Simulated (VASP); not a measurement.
# CsHSO3 (R3m) in VASP: further runs

The runs below take CsHSO3 through single point, with PBEsol.

Everything below comes from runs of VASP 6.6.1. Logs are shortened: lines on timing, memory, paths and dates and some standing lists are left out, and cuts for length are marked.

## (1) The cell of the first run

It takes space group R3m (No. 160, trigonal). Conventional cell: a = 6.502 Å, b = 6.502 Å, c = 8.575 Å, α = 90.00°, β = 90.00°, γ = 120.00°. Within 4.5 Å of Cs (site symmetry 3m) lie 12 O at 3.28 to 3.69 Å and 7 H at 3.42 to 4.40 Å and 7 S at 3.80 to 4.21 Å. H (site symmetry 3m) has 1 S at 1.36 Å within 1.8 Å. S (site symmetry 3m) has 1 H at 1.36 Å and 3 O at 1.47 Å within 1.8 Å. O (site symmetry m) has 1 S at 1.47 Å within 2.0 Å.

## (2) Single point, PBEsol

INCAR reads:

```
SYSTEM = CsHSO3
PREC = Accurate ; ENCUT = 600
EDIFF = 1E-6 ; ISMEAR = 0
SIGMA = 0.01 ; LREAL = .FALSE.
LASPH = .TRUE. ; NELM = 120
ALGO = Normal ; ISIF = 2
LWAVE = .FALSE. ; LCHARG = .FALSE.
GGA = PS ; NBANDS = 26
GGA_COMPAT = .FALSE.
```

KPOINTS reads:

```
Automatic mesh
0
G
  2 2 2
  0 0 0
```

POSCAR reads:

```
CsHSO3
1.0
    3.2512451300      1.8771072500      2.8582066900
   -3.2512451300      1.8771072500      2.8582066900
    0.0000000000     -3.7542145000      2.8582066900
Cs H S O
1 1 1 3
Direct
    0.9956860001      0.9956860001      0.9956860001
    0.5973729994      0.5973729994      0.5973729994
    0.4392469998      0.4392469998      0.4392469998
    0.5191900004      0.1409150009      0.5191899993
    0.5191900002      0.5191900002      0.1409150002
    0.1409150009      0.5191900004      0.5191899993
```

Potentials or basis: VASP PAW PBE potentials, release 64 (Cs_sv, H, S, O).

Run with:

```console
$ cat potpaw_PBE.64/Cs_sv/POTCAR potpaw_PBE.64/H/POTCAR potpaw_PBE.64/S/POTCAR potpaw_PBE.64/O/POTCAR > POTCAR
$ mpirun -np 1 vasp_std > vasp.out
```

OUTCAR:

```text
SYSTEM = CsHSO3
   PREC = Accurate
   ENCUT = 600
   EDIFF = 1E-6
   ISMEAR = 0
   LREAL = .FALSE.
   LASPH = .TRUE.
   NELM = 120
   ISIF = 2
   GGA = PS

 ion  position               nearest neighbor table
   1  0.996  0.996  0.996-
   2  0.597  0.597  0.597-   3 1.36
   3  0.439  0.439  0.439-   2 1.36   4 1.47   6 1.47   5 1.47
   4  0.519  0.141  0.519-   3 1.47
   5  0.519  0.519  0.141-   3 1.47
   6  0.141  0.519  0.519-   3 1.47

  LATTYP: Found a trigonal (rhomboedric) cell.
 ALAT       =     4.7184183797
 COS(alpha) =     0.0504091282

  Lattice vectors:

 A1 = (   3.2512451300,   1.8771072500,   2.8582066900)
 A2 = (  -3.2512451300,   1.8771072500,   2.8582066900)
 A3 = (   0.0000000000,  -3.7542145000,   2.8582066900)

Analysis of symmetry for initial positions (statically):
=====================================================================
 Subroutine PRICEL returns:
 Original cell was already a primitive cell.

 Routine SETGRP: Setting up the symmetry group for a
 trigonal (rhombohedral) supercell.

 Subroutine GETGRP returns: Found  6 space group operations
 (whereof  6 operations were pure point group operations)
 out of a pool of 12 trial point group operations.

The static configuration has the point symmetry C_3v.

Analysis of symmetry for dynamics (positions and initial velocities):
=====================================================================
 Subroutine PRICEL returns:
 Original cell was already a primitive cell.

 Routine SETGRP: Setting up the symmetry group for a
 trigonal (rhombohedral) supercell.

 Subroutine GETGRP returns: Found  6 space group operations
 (whereof  6 operations were pure point group operations)
 out of a pool of 12 trial point group operations.

The dynamic configuration has the point symmetry C_3v.

 Subroutine INISYM returns: Found  6 space group operations
 (whereof  6 operations are pure point group operations),
 and found     1 'primitive' translations

----------------------------------------------------------------------------------------

                                     Primitive cell

  volume of cell :     104.6607

  direct lattice vectors                    reciprocal lattice vectors
     3.251245130  1.877107250  2.858206690     0.153787235  0.088789102  0.116623243
    -3.251245130  1.877107250  2.858206690    -0.153787235  0.088789102  0.116623243
     0.000000000 -3.754214500  2.858206690     0.000000000 -0.177578204  0.116623243

  length of vectors
     4.718418380  4.718418380  4.718418379     0.212449992  0.212449992  0.212449992

  position of ions in fractional coordinates (direct lattice)
     0.995686000  0.995686000  0.995686000
     0.597372999  0.597372999  0.597372999
     0.439247000  0.439247000  0.439247000
     0.519190000  0.140915001  0.519189999
     0.519190000  0.519190000  0.140915000
     0.140915001  0.519190000  0.519189999

  ion indices of the primitive-cell ions
   primitive index   ion index
                 1           1
                 2           2
                 3           3
                 4           4
                 5           5
                 6           6

----------------------------------------------------------------------------------------

 KPOINTS: Automatic mesh

Automatic generation of k-mesh.
 Grid dimensions read from file:
 generate k-points for:    2    2    2

 Generating k-lattice:

  Cartesian coordinates                     Fractional coordinates (reciprocal lattice)
     0.076893618  0.044394551  0.058311621     0.500000000 -0.000000000  0.000000000
    -0.076893618  0.044394551  0.058311621    -0.000000000  0.500000000  0.000000000
     0.000000000 -0.088789102  0.058311621     0.000000000  0.000000000  0.500000000

  Length of vectors
     0.106224996  0.106224996  0.106224996

  Shift w.r.t. Gamma in fractional coordinates (k-lattice)
     0.000000000  0.000000000  0.000000000

 Subroutine IBZKPT returns following result:
 ===========================================

 Found      4 irreducible k-points:

 Following reciprocal coordinates:
            Coordinates               Weight
  0.000000  0.000000  0.000000      1.000000
  0.500000 -0.000000  0.000000      3.000000
  0.500000  0.500000  0.000000      3.000000
  0.500000  0.500000  0.500000      1.000000
   k-points           NKPTS =      4   k-points in BZ     NKDIM =      4   number of bands    NBANDS=     26
   number of dos      NEDOS =    301   number of ions     NIONS =      6
   total plane-waves  NPLWV =  64000
   dimension x,y,z NGX =    40 NGY =   40 NGZ =   40
   dimension x,y,z NGXF=    80 NGYF=   80 NGZF=   80
   ions per type =               1   1   1   3
   NGX,Y,Z   is equivalent  to a cutoff of  14.09, 14.09, 14.09 a.u.
   NGXF,Y,Z  is equivalent  to a cutoff of  28.19, 28.19, 28.19 a.u.
 SYSTEM =  CsHSO3
   PREC   = accura    normal or accurate (medium, high low for compatibility)
   ISTART =      0    job   : 0-new  1-cont  2-samecut
   ICHARG =      2    charge: 1-file 2-atom 10-const
   ISPIN  =      1    spin polarized calculation?
   LNONCOLLINEAR =      F non collinear calculations
   LSORBIT =      F    spin-orbit coupling
   LASPH  =      T    aspherical Exc in radial PAW
   ENCUT  =  600.0 eV  44.10 Ry    6.64 a.u.   9.42  9.42  9.42*2*pi/ulx,y,z
   NELM   =    120;   NELMIN=  2; NELMDL= -5     # of ELM steps
   EDIFF  = 0.1E-05   stopping-criterion for ELM
   LREAL  =      F    real-space projection
   EDIFFG = 0.1E-04   stopping-criterion for IOM
   NSW    =      0    number of steps for IOM
   IBRION =     -1    ionic relax: 0-MD 1-quasi-New 2-CG
   NFREE  =      0    steps in history (QN), initial steepest desc. (CG)
   ISIF   =      2    stress and relaxation
   ISYM   =      2    0-nonsym 1-usesym 2-fastsym
   POTIM  = 0.5000    time-step for ionic-motion
   TEBEG  =    0.0;   TEEND  =   0.0 temperature during run
   PSTRESS=    0.0 pullay stress
   NELECT =      34.0000    total number of electrons
   NUPDOWN=      -1.0000    fix difference up-down
   EMIN   =  10.00;   EMAX   =-10.00  energy-range for DOS
   EFERMI =   0.00;   METHOD = LEGACY
   ISMEAR =     0;   SIGMA  =   0.01  broadening in eV -4-tet -1-fermi 0-gaus
   EFERMI_NEDOS =   21; number of points for ismear=-14 and -15
   IALGO  =     38    algorithm
   IMIX   =      4    mixing-type and parameters
     AMIX     =   0.40;   BMIX     =  1.00
     AMIX_MAG =   1.60;   BMIX_MAG =  1.00
  volume/ion in A,a.u.               =      17.44       117.71
  Fermi-wavevector in a.u.,A,eV,Ry     =   1.125399  2.126696 17.232094  1.266523
  Thomas-Fermi vector in A             =   2.262076
   LORBIT       =      0    0 simple, 1 ext, 2 COOP (PROOUT), +10 PAW based schemes
   GGA     = PS    functional components
   LHFCALC =     F    Hartree Fock is set to
   AEXX    =    0.0000 exact exchange contribution
   IVDW    =     0    specifies the selected vdW correction
   LEPSILON=     F    determine dielectric tensor
   LRPA    =     F    only Hartree local field effects (RPA)
 non-spin polarized calculation
 Gauss-broadening in eV      SIGMA  =   0.01
  energy-cutoff  :      600.00
  volume of cell :      104.66
 maximum number of plane-waves:      3518
 NGX is ok and might be reduce to    40
   NGX = 19   NGY = 19   NGZ = 19

 number of electron      33.9999987 magnetization

 Free energy of the ion-electron system (eV)
  ---------------------------------------------------
  ext. energy  EPLUGINS =         0.00000000
  ---------------------------------------------------
  free energy    TOTEN  =       -33.04338556 eV

  energy without entropy =      -33.04338556  energy(sigma->0) =      -33.04338556

 E-fermi :  -0.2852     XC(G=0):  -8.6314

 val. band max:       -0.4040720479   @ k =   0.5000   0.5000   0.5000
 cond. band min:       5.3637093862   @ k =   0.5000   0.5000   0.5000
 fundamental gap:      5.7677814341
 Fermi energy:        -0.2851932570

 k-point     1 :       0.0000    0.0000    0.0000
  band No.  band energies     occupation
      1     -22.3604      2.00000
      2     -19.2761      2.00000
      3     -18.7161      2.00000
      4     -18.7161      2.00000
      5      -9.3309      2.00000
      6      -7.2680      2.00000
      7      -6.1766      2.00000
      8      -6.1766      2.00000
      9      -5.8415      2.00000
     10      -5.5273      2.00000
     11      -5.5273      2.00000
     12      -2.3971      2.00000
     13      -2.3971      2.00000
     14      -1.7678      2.00000
     15      -1.7402      2.00000
     16      -1.7402      2.00000
     17      -0.6296      2.00000
     18       5.3967      0.00000
     19       6.4614      0.00000
     20       6.4614      0.00000
     21       7.7758      0.00000
     22       8.8131      0.00000
     23       8.8131      0.00000
     24       9.2610      0.00000
     25       9.3039      0.00000
     26       9.3039      0.00000

 k-point     2 :       0.5000   -0.0000    0.0000
  band No.  band energies     occupation
      1     -22.3257      2.00000
      2     -19.3255      2.00000
      3     -18.7129      2.00000
      4     -18.7093      2.00000
      5      -9.5989      2.00000
      6      -7.1805      2.00000
      7      -6.2291      2.00000
      8      -6.1225      2.00000
      9      -5.8037      2.00000
     10      -5.5270      2.00000
     11      -5.1969      2.00000
     12      -2.6883      2.00000
     13      -2.4535      2.00000
     14      -1.9157      2.00000
     15      -1.7928      2.00000
     16      -1.5137      2.00000
     17      -0.6580      2.00000
     18       6.0498      0.00000
     19       6.9482      0.00000
     20       7.1806      0.00000
     21       8.0374      0.00000
     22       8.3461      0.00000
     23       8.5050      0.00000
     24       9.0341      0.00000
     25       9.3089      0.00000
     26       9.3450      0.00000

 k-point     3 :       0.5000    0.5000    0.0000
  band No.  band energies     occupation
      1     -22.3002      2.00000
      2     -19.2662      2.00000
      3     -18.7756      2.00000
      4     -18.7372      2.00000
      5      -9.8565      2.00000
      6      -6.7827      2.00000
      7      -6.3127      2.00000
      8      -6.2162      2.00000
      9      -5.9327      2.00000
     10      -5.4849      2.00000
     11      -5.2666      2.00000
     12      -2.7775      2.00000
     13      -2.5857      2.00000
     14      -1.6495      2.00000
     15      -1.5278      2.00000
     16      -1.4371      2.00000
     17      -0.5073      2.00000
     18       5.9816      0.00000
     19       6.7242      0.00000
     20       7.1021      0.00000
     21       7.7196      0.00000
     22       7.8780      0.00000
     23       8.8871      0.00000
     24       9.0314      0.00000
     25       9.9839      0.00000
     26      10.6082      0.00000

 k-point     4 :       0.5000    0.5000    0.5000
  band No.  band energies     occupation
      1     -22.2771      2.00000
      2     -19.2494      2.00000
      3     -18.7704      2.00000
      4     -18.7704      2.00000
      5     -10.0854      2.00000
      6      -7.0311      2.00000
      7      -6.5272      2.00000
      8      -6.5272      2.00000
      9      -5.6376      2.00000
     10      -5.0530      2.00000
     11      -5.0530      2.00000
     12      -2.5979      2.00000
     13      -2.5979      2.00000
     14      -1.5234      2.00000
     15      -1.5234      2.00000
     16      -1.1809      2.00000
     17      -0.4041      2.00000
     18       5.3637      0.00000
     19       6.2857      0.00000
     20       6.2857      0.00000
     21       7.7052      0.00000
     22       9.2646      0.00000
     23       9.2646      0.00000
     24       9.3386      0.00000
     25      10.4448      0.00000
     26      10.4842      0.00000

------------------------ aborting loop because EDIFF is reached ----------------------------------------

  FORCE on cell =-STRESS in cart. coord.  units (eV):
  Direction    XX          YY          ZZ          XY          YZ          ZX
  --------------------------------------------------------------------------------------
  -------------------------------------------------------------------------------------
  Total       -1.3306971     -1.3306971     -0.0863757      0.0000000     -0.0000000      0.0000000
  in kB      -20.3707079    -20.3707079     -1.3222653      0.0000000     -0.0000000      0.0000000
  external PRESSURE =     -14.0212271 kB  Pullay stress =       0.0000000 kB

 VOLUME and BASIS-vectors are now :
 -----------------------------------------------------------------------------
  energy-cutoff  :      600.00
  volume of cell :      104.66
      direct lattice vectors                 reciprocal lattice vectors
     3.251245130  1.877107250  2.858206690     0.153787235  0.088789102  0.116623243
    -3.251245130  1.877107250  2.858206690    -0.153787235  0.088789102  0.116623243
     0.000000000 -3.754214500  2.858206690     0.000000000 -0.177578204  0.116623243

 POSITION                                       TOTAL-FORCE (eV/Angst)
 -----------------------------------------------------------------------------------
      0.00000      0.00000      8.53763         0.000000      0.000000     -0.020921
      0.00000      0.00000      5.12225         0.000000      0.000000      0.128086
      0.00000      0.00000      3.76638         0.000000      0.000000     -0.108720
      1.22986     -0.71006      3.37067        -0.185772      0.107256      0.000518
      0.00000      1.42013      3.37067         0.000000     -0.214511      0.000518
     -1.22986     -0.71006      3.37067         0.185772      0.107256      0.000518
 -----------------------------------------------------------------------------------
    total drift:                                0.000000     -0.000012     -0.001352

  FREE ENERGIE OF THE ION-ELECTRON SYSTEM (eV)
  ---------------------------------------------------
  free  energy   TOTEN  =       -33.0433855580 eV

  energy  without entropy=      -33.0433855580  energy(sigma->0) =      -33.04338556
```

Wall time 25 s (1 thread of Intel Xeon (Emerald Rapids), shared host); peak memory 0.24 GiB.

What came out:

* Free energy: -33.0434 eV
* Pressure: -1.4 GPa
* Largest force: 0.215 eV/Å
* Band gap on the k mesh: 5.77 eV

Forces in eV/Å, atoms in the order of the input:
```
Cs   0.000  0.000 -0.021
H    0.000  0.000  0.128
S    0.000  0.000 -0.109
O   -0.186  0.107  0.001
O    0.000 -0.215  0.001
O    0.186  0.107  0.001
```

Caveat: the k points lie up to 0.67 Å⁻¹ apart; the PAW data sets were made with another functional, which shifts forces and pressure a little; spin-orbit coupling is left out, which moves the levels of the heavy elements. A k mesh can miss the band edges.

(Continued in part 2 of 2.)
